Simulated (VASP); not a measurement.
# CuPd (Skaergaardite) (Pm-3m) in VASP: a series of runs

Aim: see how the results for CuPd (Skaergaardite) move with the level of theory and the settings. Levels: PBEsol+D3(BJ), LDA, PBEsol. Tasks: single point, relaxation of cell and atoms.

Program: VASP 6.6.1. These are calculated values, not measurements. Logs are shortened: lines on timing, memory, paths and dates and some standing lists are left out, and cuts for length are marked.

### Step 1. The structure

Symmetry: Pm-3m, No. 221, cubic system. Conventional cell: a = 2.923 Å, b = 2.923 Å, c = 2.923 Å, α = 90.00°, β = 90.00°, γ = 90.00°. Cu (site symmetry m-3m) is surrounded by 8 Pd at 2.53 Å. Around Pd (site symmetry m-3m) lie 8 Cu at 2.53 Å.

### Step 2. Single point, PBEsol+D3(BJ)

File INCAR:

```
PREC = Accurate
ENCUT = 520
EDIFF = 1E-6
ISMEAR = -1
SIGMA = 0.15
LREAL = F
LASPH = T
NELM = 60
ALGO = Normal
ISIF = 2
LWAVE = F
LCHARG = T
GGA = PS
IVDW = 12
LELF = T
LVHAR = T
NBANDS = 18
```

File KPOINTS:

```
regular mesh
0
Gamma
  7 7 7
```

File POSCAR:

```
CuPd
1.0
    2.9234653361      0.0000000000      0.0000000000
    0.0000000000      2.9234653361      0.0000000000
    0.0000000000      0.0000000000      2.9234653361
Cu Pd
1 1
Direct
    0.0000000000      0.0000000000      0.0000000000
    0.5000000000      0.5000000000      0.5000000000
```

Potentials or basis: VASP PAW PBE potentials, release 64 (Cu, Pd).

Launch:

```
$ cat potpaw_PBE.64/Cu/POTCAR potpaw_PBE.64/Pd/POTCAR > POTCAR
$ mpirun -np 1 vasp_std > vasp.out
```

OUTCAR:

```text
PREC = Accurate
   ENCUT = 520
   EDIFF = 1E-6
   ISMEAR = -1
   LREAL = F
   LASPH = T
   NELM = 60
   ISIF = 2
   GGA = PS
   IVDW = 12
 IVDW          = 12

 ion  position               nearest neighbor table
   1  0.000  0.000  0.000-   2 2.53   2 2.53   2 2.53   2 2.53   2 2.53   2 2.53   2 2.53   2 2.53

   2  0.500  0.500  0.500-   1 2.53   1 2.53   1 2.53   1 2.53   1 2.53   1 2.53   1 2.53   1 2.53

  LATTYP: Found a simple cubic cell.
 ALAT       =     2.9234653361

  Lattice vectors:

 A1 = (   2.9234653361,   0.0000000000,   0.0000000000)
 A2 = (   0.0000000000,   2.9234653361,   0.0000000000)
 A3 = (   0.0000000000,   0.0000000000,   2.9234653361)

Analysis of symmetry for initial positions (statically):
=====================================================================
 Subroutine PRICEL returns:
 Original cell was already a primitive cell.

 Routine SETGRP: Setting up the symmetry group for a
 simple cubic supercell.

 Subroutine GETGRP returns: Found 48 space group operations
 (whereof 48 operations were pure point group operations)
 out of a pool of 48 trial point group operations.

The static configuration has the point symmetry O_h .

Analysis of symmetry for dynamics (positions and initial velocities):
=====================================================================
 Subroutine PRICEL returns:
 Original cell was already a primitive cell.

 Routine SETGRP: Setting up the symmetry group for a
 simple cubic supercell.

 Subroutine GETGRP returns: Found 48 space group operations
 (whereof 48 operations were pure point group operations)
 out of a pool of 48 trial point group operations.

The dynamic configuration has the point symmetry O_h .

 Subroutine INISYM returns: Found 48 space group operations
 (whereof 48 operations are pure point group operations),
 and found     1 'primitive' translations

----------------------------------------------------------------------------------------

                                     Primitive cell

  volume of cell :      24.9858

  direct lattice vectors                    reciprocal lattice vectors
     2.923465336  0.000000000  0.000000000     0.342059811  0.000000000  0.000000000
     0.000000000  2.923465336  0.000000000     0.000000000  0.342059811  0.000000000
     0.000000000  0.000000000  2.923465336     0.000000000  0.000000000  0.342059811

  length of vectors
     2.923465336  2.923465336  2.923465336     0.342059811  0.342059811  0.342059811

  position of ions in fractional coordinates (direct lattice)
     0.000000000  0.000000000  0.000000000
     0.500000000  0.500000000  0.500000000

  ion indices of the primitive-cell ions
   primitive index   ion index
                 1           1
                 2           2

----------------------------------------------------------------------------------------

 KPOINTS: regular mesh

Automatic generation of k-mesh.
 Grid dimensions read from file:
 generate k-points for:    7    7    7

 Generating k-lattice:

  Cartesian coordinates                     Fractional coordinates (reciprocal lattice)
     0.048865687  0.000000000  0.000000000     0.142857143  0.000000000  0.000000000
     0.000000000  0.048865687  0.000000000     0.000000000  0.142857143  0.000000000
     0.000000000  0.000000000  0.048865687     0.000000000  0.000000000  0.142857143

  Length of vectors
     0.048865687  0.048865687  0.048865687

  Shift w.r.t. Gamma in fractional coordinates (k-lattice)
     0.000000000  0.000000000  0.000000000

 Subroutine IBZKPT returns following result:
 ===========================================

 Found     20 irreducible k-points:

 Following reciprocal coordinates:
            Coordinates               Weight
  0.000000  0.000000  0.000000      1.000000
  0.142857  0.000000  0.000000      6.000000
  0.285714  0.000000  0.000000      6.000000
  0.428571  0.000000  0.000000      6.000000
  0.142857  0.142857  0.000000     12.000000
  0.285714  0.142857  0.000000     24.000000
[... 12 lines left out ...]
  0.428571  0.428571  0.285714     24.000000
  0.428571  0.428571  0.428571      8.000000
   k-points           NKPTS =     20   k-points in BZ     NKDIM =     20   number of bands    NBANDS=     18
   number of dos      NEDOS =    301   number of ions     NIONS =      2
   total plane-waves  NPLWV =  13824
   dimension x,y,z NGX =    24 NGY =   24 NGZ =   24
   dimension x,y,z NGXF=    48 NGYF=   48 NGZF=   48
   ions per type =               1   1
   NGX,Y,Z   is equivalent  to a cutoff of  13.65, 13.65, 13.65 a.u.
   NGXF,Y,Z  is equivalent  to a cutoff of  27.30, 27.30, 27.30 a.u.
 SYSTEM =  unknown system
   PREC   = accura    normal or accurate (medium, high low for compatibility)
   ISTART =      0    job   : 0-new  1-cont  2-samecut
   ICHARG =      2    charge: 1-file 2-atom 10-const
   ISPIN  =      1    spin polarized calculation?
   LNONCOLLINEAR =      F non collinear calculations
   LSORBIT =      F    spin-orbit coupling
   LASPH  =      T    aspherical Exc in radial PAW
   ENCUT  =  520.0 eV  38.22 Ry    6.18 a.u.   5.44  5.44  5.44*2*pi/ulx,y,z
   NELM   =     60;   NELMIN=  2; NELMDL= -5     # of ELM steps
   EDIFF  = 0.1E-05   stopping-criterion for ELM
   LREAL  =      F    real-space projection
   EDIFFG = 0.1E-04   stopping-criterion for IOM
   NSW    =      0    number of steps for IOM
   IBRION =     -1    ionic relax: 0-MD 1-quasi-New 2-CG
   NFREE  =      0    steps in history (QN), initial steepest desc. (CG)
   ISIF   =      2    stress and relaxation
   ISYM   =      2    0-nonsym 1-usesym 2-fastsym
   POTIM  = 0.5000    time-step for ionic-motion
   TEBEG  =    0.0;   TEEND  =   0.0 temperature during run
   PSTRESS=    0.0 pullay stress
   NELECT =      21.0000    total number of electrons
   NUPDOWN=      -1.0000    fix difference up-down
   EMIN   =  10.00;   EMAX   =-10.00  energy-range for DOS
   EFERMI =   0.00;   METHOD = LEGACY
   ISMEAR =    -1;   SIGMA  =   0.15  broadening in eV -4-tet -1-fermi 0-gaus
   EFERMI_NEDOS =   21; number of points for ismear=-14 and -15
   IALGO  =     38    algorithm
   IMIX   =      4    mixing-type and parameters
     AMIX     =   0.40;   BMIX     =  1.00
     AMIX_MAG =   1.60;   BMIX_MAG =  1.00
  volume/ion in A,a.u.               =      12.49        84.31
  Fermi-wavevector in a.u.,A,eV,Ry     =   1.544958  2.919547 32.475677  2.386895
  Thomas-Fermi vector in A             =   2.650405
   LORBIT       =      0    0 simple, 1 ext, 2 COOP (PROOUT), +10 PAW based schemes
   GGA     = PS    functional components
   LHFCALC =     F    Hartree Fock is set to
   AEXX    =    0.0000 exact exchange contribution
   IVDW    =    12    specifies the selected vdW correction
   LEPSILON=     F    determine dielectric tensor
   LRPA    =     F    only Hartree local field effects (RPA)
 non-spin polarized calculation
  energy-cutoff  :      520.00
  volume of cell :       24.99
 maximum number of plane-waves:       691
 NGX is ok and might be reduce to    24
   NGX = 11   NGY = 11   NGZ = 11

 number of electron      20.9999998 magnetization

 Free energy of the ion-electron system (eV)
  ---------------------------------------------------
  ext. energy  EPLUGINS =         0.00000000
  ---------------------------------------------------
  free energy    TOTEN  =       -10.51979651 eV

  energy without entropy =      -10.41637551  energy(sigma->0) =      -10.46808601

 E-fermi :   9.2349     XC(G=0): -13.5338

 val. band max:        9.1609232344   @ k =   0.4286   0.4286   0.0000
 cond. band min:       9.7240738275   @ k =   0.2857   0.2857   0.2857
 fundamental gap:      0.5631505931
 Fermi energy:         9.2348629613

 k-point     1 :       0.0000    0.0000    0.0000
  band No.  band energies     occupation
      1       0.8576      2.00000
      2       4.1502      2.00000
      3       4.1502      2.00000
      4       6.4695      2.00000
      5       6.4695      2.00000
      6       6.4695      2.00000
[... 10 lines left out ...]
     17      27.2669      0.00000
     18      31.5532      0.00000

 k-point     2 :       0.1429    0.0000    0.0000
  band No.  band energies     occupation
      1       1.2670      2.00000
      2       4.3183      2.00000
      3       4.3621      2.00000
      4       6.4670      2.00000
      5       6.4670      2.00000
      6       6.5802      2.00000
[... 10 lines left out ...]
     17      29.3314      0.00000
     18      31.1204      0.00000

 k-point     3 :       0.2857    0.0000    0.0000
  band No.  band energies     occupation
      1       2.3942      2.00000
      2       4.7881      2.00000
      3       4.8217      2.00000
      4       6.5040      2.00000
      5       6.5040      2.00000
      6       6.8871      2.00000
[... 10 lines left out ...]
     17      30.4090      0.00000
     18      30.4095      0.00000

 k-point     4 :       0.4286    0.0000    0.0000
  band No.  band energies     occupation
      1       3.8240      2.00000
      2       4.9740      2.00000
      3       5.4090      2.00000
      4       6.6123      2.00000
      5       6.6778      2.00000
      6       6.6778      2.00000
[... 291 lines left out ...]
      4       5.8372      2.00000
      5       5.9092      2.00000
      6       6.4822      2.00000
[... 10 lines left out ...]
     17      25.0362      0.00000
     18      28.7113      0.00000

 k-point    19 :       0.4286    0.4286    0.2857
  band No.  band energies     occupation
      1       4.3034      2.00000
      2       5.1391      2.00000
      3       5.1444      2.00000
      4       5.6016      2.00000
      5       6.5957      2.00000
      6       6.6480      2.00000
[... 10 lines left out ...]
     17      22.6560      0.00000
     18      25.8801      0.00000

 k-point    20 :       0.4286    0.4286    0.4286
  band No.  band energies     occupation
      1       4.7142      2.00000
      2       4.9267      2.00000
      3       4.9267      2.00000
      4       6.2551      2.00000
      5       6.2551      2.00000
      6       6.2638      2.00000
[... 10 lines left out ...]
     17      20.2443      0.00000
     18      22.8806      0.00000

------------------------ aborting loop because EDIFF is reached ----------------------------------------

 Edisp (eV)   -1.21353

 E8    (eV) :    -0.8020

  FORCE on cell =-STRESS in cart. coord.  units (eV):
  Direction    XX          YY          ZZ          XY          YZ          ZX
  --------------------------------------------------------------------------------------
  -------------------------------------------------------------------------------------
  Total       0.05738     0.05738     0.05738    -0.00000     0.00000    -0.00000
  in kB       3.67950     3.67950     3.67950    -0.00000     0.00000    -0.00000
  external pressure =        3.68 kB  Pullay stress =        0.00 kB

 VOLUME and BASIS-vectors are now :
 -----------------------------------------------------------------------------
  energy-cutoff  :      520.00
  volume of cell :       24.99
      direct lattice vectors                 reciprocal lattice vectors
     2.923465336  0.000000000  0.000000000     0.342059811  0.000000000  0.000000000
     0.000000000  2.923465336  0.000000000     0.000000000  0.342059811  0.000000000
     0.000000000  0.000000000  2.923465336     0.000000000  0.000000000  0.342059811

 POSITION                                       TOTAL-FORCE (eV/Angst)
 -----------------------------------------------------------------------------------
      0.00000      0.00000      0.00000         0.000000      0.000000      0.000000
      1.46173      1.46173      1.46173         0.000000      0.000000      0.000000
 -----------------------------------------------------------------------------------
    total drift:                                0.000000      0.000000     -0.000000

  FREE ENERGIE OF THE ION-ELECTRON SYSTEM (eV)
  ---------------------------------------------------
  free  energy   TOTEN  =       -11.7333277360 eV

  energy  without entropy=      -11.6299067372  energy(sigma->0) =      -11.68161724
```

It took 6.3 s on 1 thread of Intel Xeon Platinum 8488C (Sapphire Rapids), shared host; peak memory 0.15 GiB.

Results:

| Quantity | Value |
| --- | --- |
| Free energy | -11.7333 eV |
| Pressure | 0.4 GPa |
| Band gap on the k mesh | none (metal or under the smearing width) |
| Dispersion energy per atom | -0.607 eV |

Levels at points of the mesh, in eV from the Fermi level:
```
           k point  band 7  band 8  band 9  band 10  band 11  band 12  band 13  band 14  band 15  band 16
(0.00, 0.00, 0.00)   -1.30   -1.30   -0.23    -0.23    -0.23     9.11     9.11     9.11    16.55    16.55
```

Caveat: the PAW data sets were made with another functional, which shifts forces and pressure a little; pairwise dispersion overbinds metals, which lowers pressure and volume.

### Step 3. Relaxation of cell and atoms, LDA

This run uses another cell than the first one, of 13.34 Å³/atom, 1.068 times its volume.

File INCAR:

```
  PREC = Accurate
  ENCUT = 600
  EDIFF = 1E-6
  ISMEAR = -1
  SIGMA = 0.15
  LREAL = F
  LASPH = T
  NELM = 100
  ALGO = Normal
  ISIF = 3
  LWAVE = F
  LCHARG = F
  IBRION = 2
  NSW = 80
  EDIFFG = -0.01
```

File KPOINTS:

```
Automatic mesh
0
Gamma
  7 7 7
```

File POSCAR:

```
CuPd
1.0
    2.9880000000      0.0000000000      0.0000000000
    0.0000000000      2.9880000000      0.0000000000
    0.0000000000      0.0000000000      2.9880000000
Cu Pd
1 1
Direct
    0.0000000000      0.0000000000      0.0000000000
    0.5000000000      0.5000000000      0.5000000000
```

Potentials or basis: VASP PAW LDA potentials, release 64 (Cu, Pd).

Launch:

```
$ cat potpaw_LDA.64/Cu/POTCAR potpaw_LDA.64/Pd/POTCAR > POTCAR
$ mpirun -np 1 vasp_std > vasp.out
```

It took 11 s on 1 thread of Intel Xeon Platinum 8488C (Sapphire Rapids), shared host; peak memory 0.13 GiB.

It converged, with:

- Free energy: -11.4739 eV
- Relaxed volume: 12.60 Å³/atom
- Relaxed cell: a = 2.932 Å, b = 2.932 Å, c = 2.932 Å, α = 90.00°, β = 90.00°, γ = 90.00°
- Space group after relaxing (to 0.05 Å): Pm-3m (No. 221)
- Energy gained by relaxing: 23.9 meV/atom
- Ionic steps: 4
- Pressure after relaxing: 0.0 GPa
- Band gap on the k mesh: none (metal or under the smearing width)

The path:
```csv
step,energy change (eV),largest force (eV/Å),pressure (GPa),volume (Å³)
1,0.0000,0.0000,-9.96,26.68
2,0.0272,0.0000,16.22,23.60
3,-0.0479,0.0000,-0.32,25.23
4,-0.0479,0.0000,0.04,25.19
```

Final structure:
```
Cu Pd
1.0
     2.93160    0.00000    0.00000
     0.00000    2.93160    0.00000
     0.00000    0.00000    2.93160
Cu Pd
1 1
Cartesian
  0.0000 0.0000 0.0000
  1.4658 1.4658 1.4658
```

Levels at points of the mesh, in eV from the Fermi level:
```
           k point  band 9  band 10  band 11  band 12  band 13  band 14
(0.00, 0.00, 0.00)   -0.23    -0.23    -0.23     9.05     9.05     9.05
```

LDA usually gives volumes a few per cent too small. Zero-point motion and thermal expansion aren't in these numbers.

(Part 1 of 2 ends here.)
